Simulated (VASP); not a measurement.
# G0W0 gap of SnO2 (Cassiterite) against strain, part 3 of 5

Wanted: the deformation potential of the gap of SnO2 (Cassiterite), from G0W0. The cell is of the rutile type, one of the forms listed for this formula. The start is a cell from a database of measured crystal structures.

VASP 6.6.1, plane waves and PAW; the level of theory is named at each step.

So far, gap on the k-mesh (eV): step 4 (empty bands) 1.90.

## 5. G0W0

This step: G0W0 on r2SCAN; plane waves and PAW (Sn_d_GW, O_GW) (VASP 6.6.1).

One pass of GW corrects the levels to first order, with G and W from the starting orbitals.

The input, INCAR:

```
SYSTEM = SnO2
PREC = Accurate
ENCUT = 440
ISMEAR = 0
SIGMA = 0.01
LREAL = .FALSE.
METAGGA = R2SCAN
LASPH = .TRUE.
NBANDS = 216
ALGO = EVGW0
NELMGW = 1
ENCUTGW = 120
NOMEGA = 48
PRECFOCK = Fast
NBANDSGW = 40
LWAVE = .FALSE.
LCHARG = .FALSE.
```

The input, POSCAR:

```
SnO2
1.0
    4.7380000000      0.0000000000      0.0000000000
    0.0000000000      4.7380000000      0.0000000000
    0.0000000000      0.0000000000      3.1865000000
Sn O
2 4
Direct
    0.5000000000      0.5000000000      0.5000000000
    0.0000000000      0.0000000000      0.0000000000
    0.8053213668      0.1946786332      0.5000000000
    0.6946786332      0.6946786332      0.0000000000
    0.1946786332      0.8053213668      0.5000000000
    0.3053213668      0.3053213668      0.0000000000
```

The input, KPOINTS:

```
Automatic mesh
0
Gamma
4 4 4
0 0 0
```

PAW data sets: Sn_d_GW and O_GW (PBE family, release 64).

Launch:

```sh
$ mpirun -np 8 vasp_std
```

The log of the run:

```text
[banner, memory and clock lines left out]
running    8 mpi-ranks, on    1 nodes
 distrk:  each k-point on    8 cores,    1 groups
 distr:  one band on    1 cores,    8 groups

 POSCAR found type information on POSCAR SnO
 POSCAR found :  2 types and       6 ions
 [... a notice as in an earlier step ...]

 [... a notice as in an earlier step ...]

|                                                                             |
|           W    W    AA    RRRRR   N    N  II  N    N   GGGG   !!!           |
|           W    W   A  A   R    R  NN   N  II  NN   N  G    G  !!!           |
|           W    W  A    A  R    R  N N  N  II  N N  N  G       !!!           |
|           W WW W  AAAAAA  RRRRR   N  N N  II  N  N N  G  GGG   !            |
|           WW  WW  A    A  R   R   N   NN  II  N   NN  G    G                |
|           W    W  A    A  R    R  N    N  II  N    N   GGGG   !!!           |
|                                                                             |
|     The default for ENCUTGWSOFT is different in this version of VASP.       |
|     please manually set ENCUTGWSOFT =120 in the INCAR file.                 |
|                                                                             |

 LDA part: xc-table for (None), standard interpolation
 found WAVECAR, reading the header
 POSCAR, INCAR and KPOINTS ok, starting setup
 FFT: planning ... GRIDC
 FFT: planning ... GRID_SOFT
 FFT: planning ... GRID
 reading WAVECAR
 the WAVECAR file was read successfully
 initial charge from wavefunction
 available memory per node:     58.04 GB, setting MAXMEM to     59435

 The Fermi energy was updated, please check that it is located mid-gap
 values below the HOMO (VB) or above the LUMO (CB) will cause erroneous energies
 E-fermi :   4.8641

 calculate exact exchange contribution
 the WAVEDER file was read successfully
energies w=
    0.000    0.000    0.763    0.000    1.523    0.000    2.276    0.000
    3.021    0.000    3.756    0.000    4.479    0.000    5.188    0.000
    5.885    0.000    6.569    0.000    7.240    0.000    7.901    0.000
    8.552    0.000    9.195    0.000    9.833    0.000   10.467    0.000
   11.099    0.000   11.733    0.000   12.371    0.000   13.015    0.000
   13.670    0.000   14.339    0.000   15.025    0.000   15.732    0.000
   16.467    0.000   17.233    0.000   18.039    0.000   18.891    0.000
   19.797    0.000   20.770    0.000   21.820    0.000   22.965    0.000
   24.223    0.000   25.619    0.000   27.184    0.000   28.957    0.000
   30.991    0.000   33.358    0.000   36.153    0.000   39.513    0.000
   43.639    0.000   48.829    0.000   55.563    0.000   64.646    0.000
   77.550    0.000   97.288    0.000  131.125    0.000  202.230    0.000
 responsefunction array rank=     224
 LDA part: xc-table for (None), standard interpolation

 min. memory requirement per mpi rank    240.1 MB, per node   1920.7 MB

 allocating   6 responsefunctions rank=   224
 shmem allocating  48 responsefunctions rank=   224
 response function shared by NCSHMEM nodes    1
 Doing            6  frequencies on each core in blocks of           48
NQ=   1    0.0000    0.0000    0.0000,
|.........|.........|.........|.........|.........|.........|.........|.........
 performed        943000 updates of chi_q(r,r)
 total number of BLAS operations        317.16 Gflops
NQ=   2    0.2500    0.0000    0.0000,
|.........|.........|.........|.........|.........|.........|.........|.........
 performed       2473000 updates of chi_q(r,r)
 total number of BLAS operations        867.59 Gflops
NQ=   3    0.5000    0.0000    0.0000,
|.........|.........|.........|.........|.........|.........|.........|.........
 performed       3623000 updates of chi_q(r,r)
 total number of BLAS operations       1250.70 Gflops
NQ=   4    0.2500    0.2500    0.0000,
|.........|.........|.........|.........|.........|.........|.........|.........
 performed       4877000 updates of chi_q(r,r)
 total number of BLAS operations       1710.27 Gflops
NQ=   5    0.5000    0.2500    0.0000,
|.........|.........|.........|.........|.........|.........|.........|.........
 performed       6407000 updates of chi_q(r,r)
 total number of BLAS operations       2260.70 Gflops
NQ=   6    0.5000    0.5000    0.0000,
|.........|.........|.........|.........|.........|.........|.........|.........
 performed       7350000 updates of chi_q(r,r)
 total number of BLAS operations       2625.97 Gflops
NQ=   7    0.0000    0.0000    0.2500,
|.........|.........|.........|.........|.........|.........|.........|.........
 performed       8535000 updates of chi_q(r,r)
 total number of BLAS operations       3060.22 Gflops
NQ=   8    0.2500    0.0000    0.2500,
|.........|.........|.........|.........|.........|.........|.........|.........
 performed      10273000 updates of chi_q(r,r)
 total number of BLAS operations       3697.05 Gflops
NQ=   9    0.5000    0.0000    0.2500,
|.........|.........|.........|.........|.........|.........|.........|.........
 performed      11803000 updates of chi_q(r,r)
 total number of BLAS operations       4257.92 Gflops
NQ=  10    0.2500    0.2500    0.2500,
|.........|.........|.........|.........|.........|.........|.........|.........
 performed      13403000 updates of chi_q(r,r)
 total number of BLAS operations       4844.11 Gflops
NQ=  11    0.5000    0.2500    0.2500,
|.........|.........|.........|.........|.........|.........|.........|.........
 performed      15141000 updates of chi_q(r,r)
 total number of BLAS operations       5480.94 Gflops
NQ=  12    0.5000    0.5000    0.2500,
|.........|.........|.........|.........|.........|.........|.........|.........
 performed      16326000 updates of chi_q(r,r)
 total number of BLAS operations       5891.18 Gflops
NQ=  13    0.0000    0.0000    0.5000,
|.........|.........|.........|.........|.........|.........|.........|.........
 performed      17269000 updates of chi_q(r,r)
 total number of BLAS operations       6236.80 Gflops
NQ=  14    0.2500    0.0000    0.5000,
|.........|.........|.........|.........|.........|.........|.........|.........
 performed      18799000 updates of chi_q(r,r)
 total number of BLAS operations       6818.83 Gflops
NQ=  15    0.5000    0.0000    0.5000,
|.........|.........|.........|.........|.........|.........|.........|.........
 performed      19949000 updates of chi_q(r,r)
 total number of BLAS operations       7248.33 Gflops
NQ=  16    0.2500    0.2500    0.5000,
|.........|.........|.........|.........|.........|.........|.........|.........
 performed      21203000 updates of chi_q(r,r)
 total number of BLAS operations       7716.53 Gflops
NQ=  17    0.5000    0.2500    0.5000,
|.........|.........|.........|.........|.........|.........|.........|.........
 performed      22733000 updates of chi_q(r,r)
 total number of BLAS operations       8331.04 Gflops
NQ=  18    0.5000    0.5000    0.5000,
|.........|.........|.........|.........|.........|.........|.........|.........
 performed      23676000 updates of chi_q(r,r)
 total number of BLAS operations       8683.15 Gflops
 resolving degeneracies of screened two electron integrals

 calculate QP shifts <psi_nk| G(iteration)W_0 |psi_nk>: iteration 1
 entering main loop
```

It took 4.5 min on 8 MPI ranks of Intel Xeon 6975P-C (Granite Rapids), shared host; peak memory 2.2 GiB; 35 min of CPU time.

Parts of OUTCAR (step 5):

```text
   k-points           NKPTS =     18   k-points in BZ     NKDIM =     64   number of bands    NBANDS=    216

   NELECT =      52.0000    total number of electrons

 E-fermi :   4.8641

 QP shifts <psi_nk| G(iteration)W_0 |psi_nk>: iteration 1
 for sc-GW calculations column KS-energies equals QP-energies in previous step
 and V_xc(KS)=  KS-energies - (<T + V_ion + V_H > + <T+V_H+V_ion>^1  + <V_x>^1)
 k-point   1 :       0.0000    0.0000    0.0000
  band No.  KS-energies  QP-energies   sigma(KS)   V_xc(KS)     V^pw_x(r,r')   Z            occupation Imag(sigma)
    ...
     23       2.7004       2.3086     -20.6664     -20.1609     -24.8207       0.7750       2.0000       0.1011
     24       3.1269       2.7710     -20.6828     -20.2182     -25.3575       0.7661       2.0000       0.1115
     25       3.1269       2.7710     -20.6828     -20.2182     -25.3575       0.7661       2.0000       0.1115
     26       3.9162       3.5226     -21.0842     -20.5704     -26.0382       0.7661       2.0000       0.1124
     27       5.8120       6.6083     -13.6331     -14.5869     -10.3021       0.8348       0.0000      -0.0462
     28      10.8588      11.9826     -12.6630     -14.0429      -8.4294       0.8144       0.0000      -0.0791
     29      11.0146      11.5937     -10.2406     -10.9330      -6.0573       0.8364       0.0000      -0.0780
     30      11.0146      11.5937     -10.2406     -10.9330      -6.0573       0.8364       0.0000      -0.0780
    ...

 k-point   2 :       0.2500    0.0000    0.0000
  band No.  KS-energies  QP-energies   sigma(KS)   V_xc(KS)     V^pw_x(r,r')   Z            occupation Imag(sigma)
    ...
     23       2.7174       2.3331     -20.6787     -20.1832     -24.8306       0.7756       2.0000       0.1010
     24       2.7438       2.3753     -20.7063     -20.2311     -24.8513       0.7754       2.0000       0.1007
     25       3.1721       2.8038     -20.6928     -20.2126     -25.3846       0.7670       2.0000       0.1117
     26       3.6328       3.1958     -20.7116     -20.1405     -25.6017       0.7652       2.0000       0.1134
     27       7.0792       8.0537     -14.7346     -15.9178     -11.6765       0.8236       0.0000      -0.0472
     28      10.3651      11.4882     -13.4471     -14.8274      -9.4510       0.8137       0.0000      -0.0767
     29      11.2896      11.8903     -10.2370     -10.9567      -6.0841       0.8345       0.0000      -0.0786
     30      11.4835      12.1758     -10.4128     -11.2454      -6.1394       0.8315       0.0000      -0.0804
    ...

[... 8 parts as in an earlier step ...]

[... 7 further parts left out ...]
```

Numbers from this step:

```
quasiparticle gap on the mesh                 : 3.086 eV
smallest direct quasiparticle gap on the mesh : 3.086 eV
gap of the starting orbitals on the mesh      : 1.896 eV
```

GW takes the gap from 1.896 to 3.086 eV. Spin-orbit coupling is left out. The value holds for 216 bands, ENCUTGW = 120 eV and this mesh, and isn't shown to be converged in them.

## 6. Ground state of a strained cell, scale 0.98

This step: r2SCAN; plane waves and PAW (Sn_d_GW, O_GW) (VASP 6.6.1).

The two in-plane lattice vectors are scaled by 0.98, at the same cutoff, mesh and band count, and the chain is run again.

The input, INCAR:

```
SYSTEM = SnO2
PREC = Accurate
ENCUT = 440
EDIFF = 1E-08
NELM = 100
ISMEAR = 0
SIGMA = 0.01
LREAL = .FALSE.
ALGO = Normal
METAGGA = R2SCAN
LASPH = .TRUE.
NBANDS = 32
LORBIT = 11
LWAVE = .TRUE.
LCHARG = .FALSE.
KPAR = 8
```

POSCAR, as its differences from that of step 5:

```diff
@@ -2,4 +2,4 @@
 1.0
-    4.7380000000      0.0000000000      0.0000000000
-    0.0000000000      4.7380000000      0.0000000000
+    4.6432400000      0.0000000000      0.0000000000
+    0.0000000000      4.6432400000      0.0000000000
     0.0000000000      0.0000000000      3.1865000000
```

KPOINTS is that of step 5.

Launch:

```sh
$ mpirun -np 8 vasp_std
```

The log of the run:

```text
[banner, memory and clock lines left out]
running    8 mpi-ranks, on    1 nodes
 distrk:  each k-point on    1 cores,    8 groups
 distr:  one band on    1 cores,    1 groups

 POSCAR found type information on POSCAR SnO
 POSCAR found :  2 types and       6 ions
 [... a notice as in an earlier step ...]

 [... a notice as in an earlier step ...]

 LDA part: xc-table for (None), standard interpolation
 POSCAR, INCAR and KPOINTS ok, starting setup
 FFT: planning ... GRIDC
 FFT: planning ... GRID_SOFT
 FFT: planning ... GRID
 WAVECAR not read
 entering main loop
       N       E                     dE             d eps       ncg     rms          rms(c)
DAV:   1     0.515302500778E+03    0.51530E+03   -0.19765E+04  1816   0.990E+03
DAV:   2    -0.254131150721E+02   -0.54072E+03   -0.52299E+03  2296   0.168E+03
DAV:   3    -0.101339479490E+03   -0.75926E+02   -0.75479E+02  2304   0.344E+02
DAV:   4    -0.104056571931E+03   -0.27171E+01   -0.27113E+01  2008   0.514E+01
DAV:   5    -0.104166804045E+03   -0.11023E+00   -0.11012E+00  1832   0.154E+01    0.330E+01
DAV:   6    -0.842182665276E+02    0.19949E+02   -0.12569E+01  2040   0.332E+02    0.159E+01
DAV:   7    -0.846373846560E+02   -0.41912E+00   -0.65403E+00  2216   0.498E+01    0.128E+01
DAV:   8    -0.848156584566E+02   -0.17827E+00   -0.52379E-01  2272   0.237E+01    0.179E+01
DAV:   9    -0.846385474749E+02    0.17711E+00   -0.70823E-01  2000   0.409E+01    0.445E+00
DAV:  10    -0.846361448635E+02    0.24026E-02   -0.83593E-02  2128   0.371E+00    0.207E+00
DAV:  11    -0.846354454288E+02    0.69943E-03   -0.26723E-03  2240   0.140E+00    0.183E+00
DAV:  12    -0.846335541991E+02    0.18912E-02   -0.51627E-03  1992   0.378E+00    0.512E-01
DAV:  13    -0.846334751318E+02    0.79067E-04   -0.10458E-03  2232   0.379E-01    0.282E-01
DAV:  14    -0.846333854318E+02    0.89700E-04   -0.18491E-04  2240   0.538E-01    0.124E-01
DAV:  15    -0.846333710282E+02    0.14404E-04   -0.54363E-05  2224   0.248E-01    0.334E-03
DAV:  16    -0.846333714892E+02   -0.46099E-06   -0.41756E-06  1696   0.161E-02    0.233E-03
DAV:  17    -0.846333719502E+02   -0.46100E-06   -0.31844E-07  1584   0.804E-03    0.210E-03
DAV:  18    -0.846333721304E+02   -0.18015E-06   -0.15326E-08   992   0.695E-03    0.254E-03
DAV:  19    -0.846333722016E+02   -0.71186E-07   -0.52008E-09   928   0.517E-03    0.130E-03
DAV:  20    -0.846333722477E+02   -0.46147E-07   -0.13369E-08  1024   0.165E-03    0.778E-04
DAV:  21    -0.846333722539E+02   -0.62346E-08   -0.30301E-09   976   0.239E-03
   1 F= -.84633372E+02 E0= -.84633372E+02  d E =-.129903E-76
 writing wavefunctions
```

The job ended after 23 s (8 MPI ranks; peak memory 1.4 GiB).

From OUTCAR (step 6):

```text
   ENCUT  =  440.0 eV  32.34 Ry    5.69 a.u.   7.94  7.94  5.45*2*pi/ulx,y,z

   NELECT =      52.0000    total number of electrons

 E-fermi :   4.4543

 k-point     1 :       0.0000    0.0000    0.0000
  band No.  band energies     occupation
    ...
     22       3.0893      2.00000
     23       3.0893      2.00000
     24       3.5279      2.00000
     25       3.5279      2.00000
     26       4.3248      2.00000
     27       6.6690      0.00000
     28      11.4578      0.00000
     29      11.5149      0.00000
     30      11.5149      0.00000
     31      15.7827      0.00000
    ...

  Total        4.1011307      4.1011307      3.2748638      0.0000000      0.0000000      0.0000000
  in kB       95.6440605     95.6440605     76.3743692      0.0000000      0.0000000      0.0000000
  external PRESSURE =      89.2208301 kB  Pullay stress =       0.0000000 kB

 POSITION                                       TOTAL-FORCE (eV/Angst)
 -----------------------------------------------------------------------------------
      2.32162      2.32162      1.59325        -0.000000      0.000000     -0.000000
      0.00000      0.00000      0.00000        -0.000000      0.000000     -0.000000
      3.73930      0.90394      1.59325         0.020125     -0.020125     -0.000000
      3.22556      3.22556      0.00000        -0.020125     -0.020125      0.000000
      0.90394      3.73930      1.59325        -0.020125      0.020125     -0.000000
      1.41768      1.41768      0.00000         0.020125      0.020125     -0.000000
 -----------------------------------------------------------------------------------
    total drift:                                0.000000     -0.000000     -0.000000

  FREE ENERGIE OF THE ION-ELECTRON SYSTEM (eV)
  ---------------------------------------------------
  free  energy   TOTEN  =       -84.6333722539 eV

  energy  without entropy=      -84.6333722539  energy(sigma->0) =      -84.63337225

[... 5 parts as in an earlier step ...]

[... 11 further parts left out ...]
```

This step gave:

```
free energy (TOTEN)            : -84.6334 eV
Fermi energy                   : 4.454 eV
pressure                       : 8.922 GPa
gap on the k-mesh              : 2.344 eV
least direct gap on the k-mesh : 2.344 eV
```

The run ends at a pressure of 8.92 GPa, with forces up to 0.028 eV/Å.

## 7. Empty bands, scale 0.98

The empty bands are made again, for the run that follows.

The input, INCAR:

```
SYSTEM = SnO2
PREC = Accurate
ENCUT = 440
ISMEAR = 0
SIGMA = 0.01
LREAL = .FALSE.
METAGGA = R2SCAN
LASPH = .TRUE.
NBANDS = 216
ALGO = Exact
NELM = 1
LWAVE = .TRUE.
LCHARG = .FALSE.
LOPTICS = .TRUE.
NEDOS = 1000
CSHIFT = 0.1
```

POSCAR is that of step 6.

KPOINTS is that of step 6.

Launch:

```sh
$ mpirun -np 8 vasp_std
```

The log of the run:

```text
[... set-up lines as in an earlier step ...]
 entering main loop
       N       E                     dE             d eps       ncg     rms          rms(c)
DIA:   1    -0.846333722832E+02   -0.84633E+02    0.00000E+00     0   0.000E+00
   1 F= -.84633372E+02 E0= -.84633372E+02  d E =-.142297E-74
 writing wavefunctions
 optical routines
 imaginary and real dielectric function
 direction            1
 direction            2
 direction            3
```

Wall time 24 s (8 MPI ranks); peak memory 2.1 GiB; 2.7 min of CPU time.

Parts of OUTCAR (step 7):

```text
  Total        4.1008292      4.1008292      3.2745639      0.0000000      0.0000000      0.0000000
  in kB       95.6370297     95.6370297     76.3673751      0.0000000      0.0000000      0.0000000
  external PRESSURE =      89.2138115 kB  Pullay stress =       0.0000000 kB

 POSITION                                       TOTAL-FORCE (eV/Angst)
 -----------------------------------------------------------------------------------
      2.32162      2.32162      1.59325         0.000000      0.000000      0.000000
      0.00000      0.00000      0.00000         0.000000      0.000000      0.000000
      3.73930      0.90394      1.59325         0.020121     -0.020121      0.000000
      3.22556      3.22556      0.00000        -0.020121     -0.020121      0.000000
      0.90394      3.73930      1.59325        -0.020121      0.020121      0.000000
      1.41768      1.41768      0.00000         0.020121      0.020121      0.000000
 -----------------------------------------------------------------------------------
    total drift:                                0.000000     -0.000000     -0.000000

  FREE ENERGIE OF THE ION-ELECTRON SYSTEM (eV)
  ---------------------------------------------------
  free  energy   TOTEN  =       -84.6333722832 eV

  energy  without entropy=      -84.6333722832  energy(sigma->0) =      -84.63337228

[... 2 parts as in an earlier step ...]

[... 1 further part left out ...]
[key lines of the parts left out:]
E-fermi :   4.4525
```

[end of part 3 of 5]

[Lines on the potential files, build, host, timing and source positions are cut from VASP's logs without a mark.]

[Logs are printed without paths, hosts, clocks, repeated set-up lines and the standing remarks that a program may print on its own settings, such as how far it seeks lower states.]

[Hosts, paths, dates, database ids (printed as entryN), source tags and the programs' standing remarks are cut or masked in the printed files.]

[Pressures printed for these runs are not shown converged in the cutoff: they can be off by several GPa and have the wrong sign.]

[In band tables of VASP the shares of atoms and orbitals are scaled to a sum of 1 inside the atoms' spheres.]
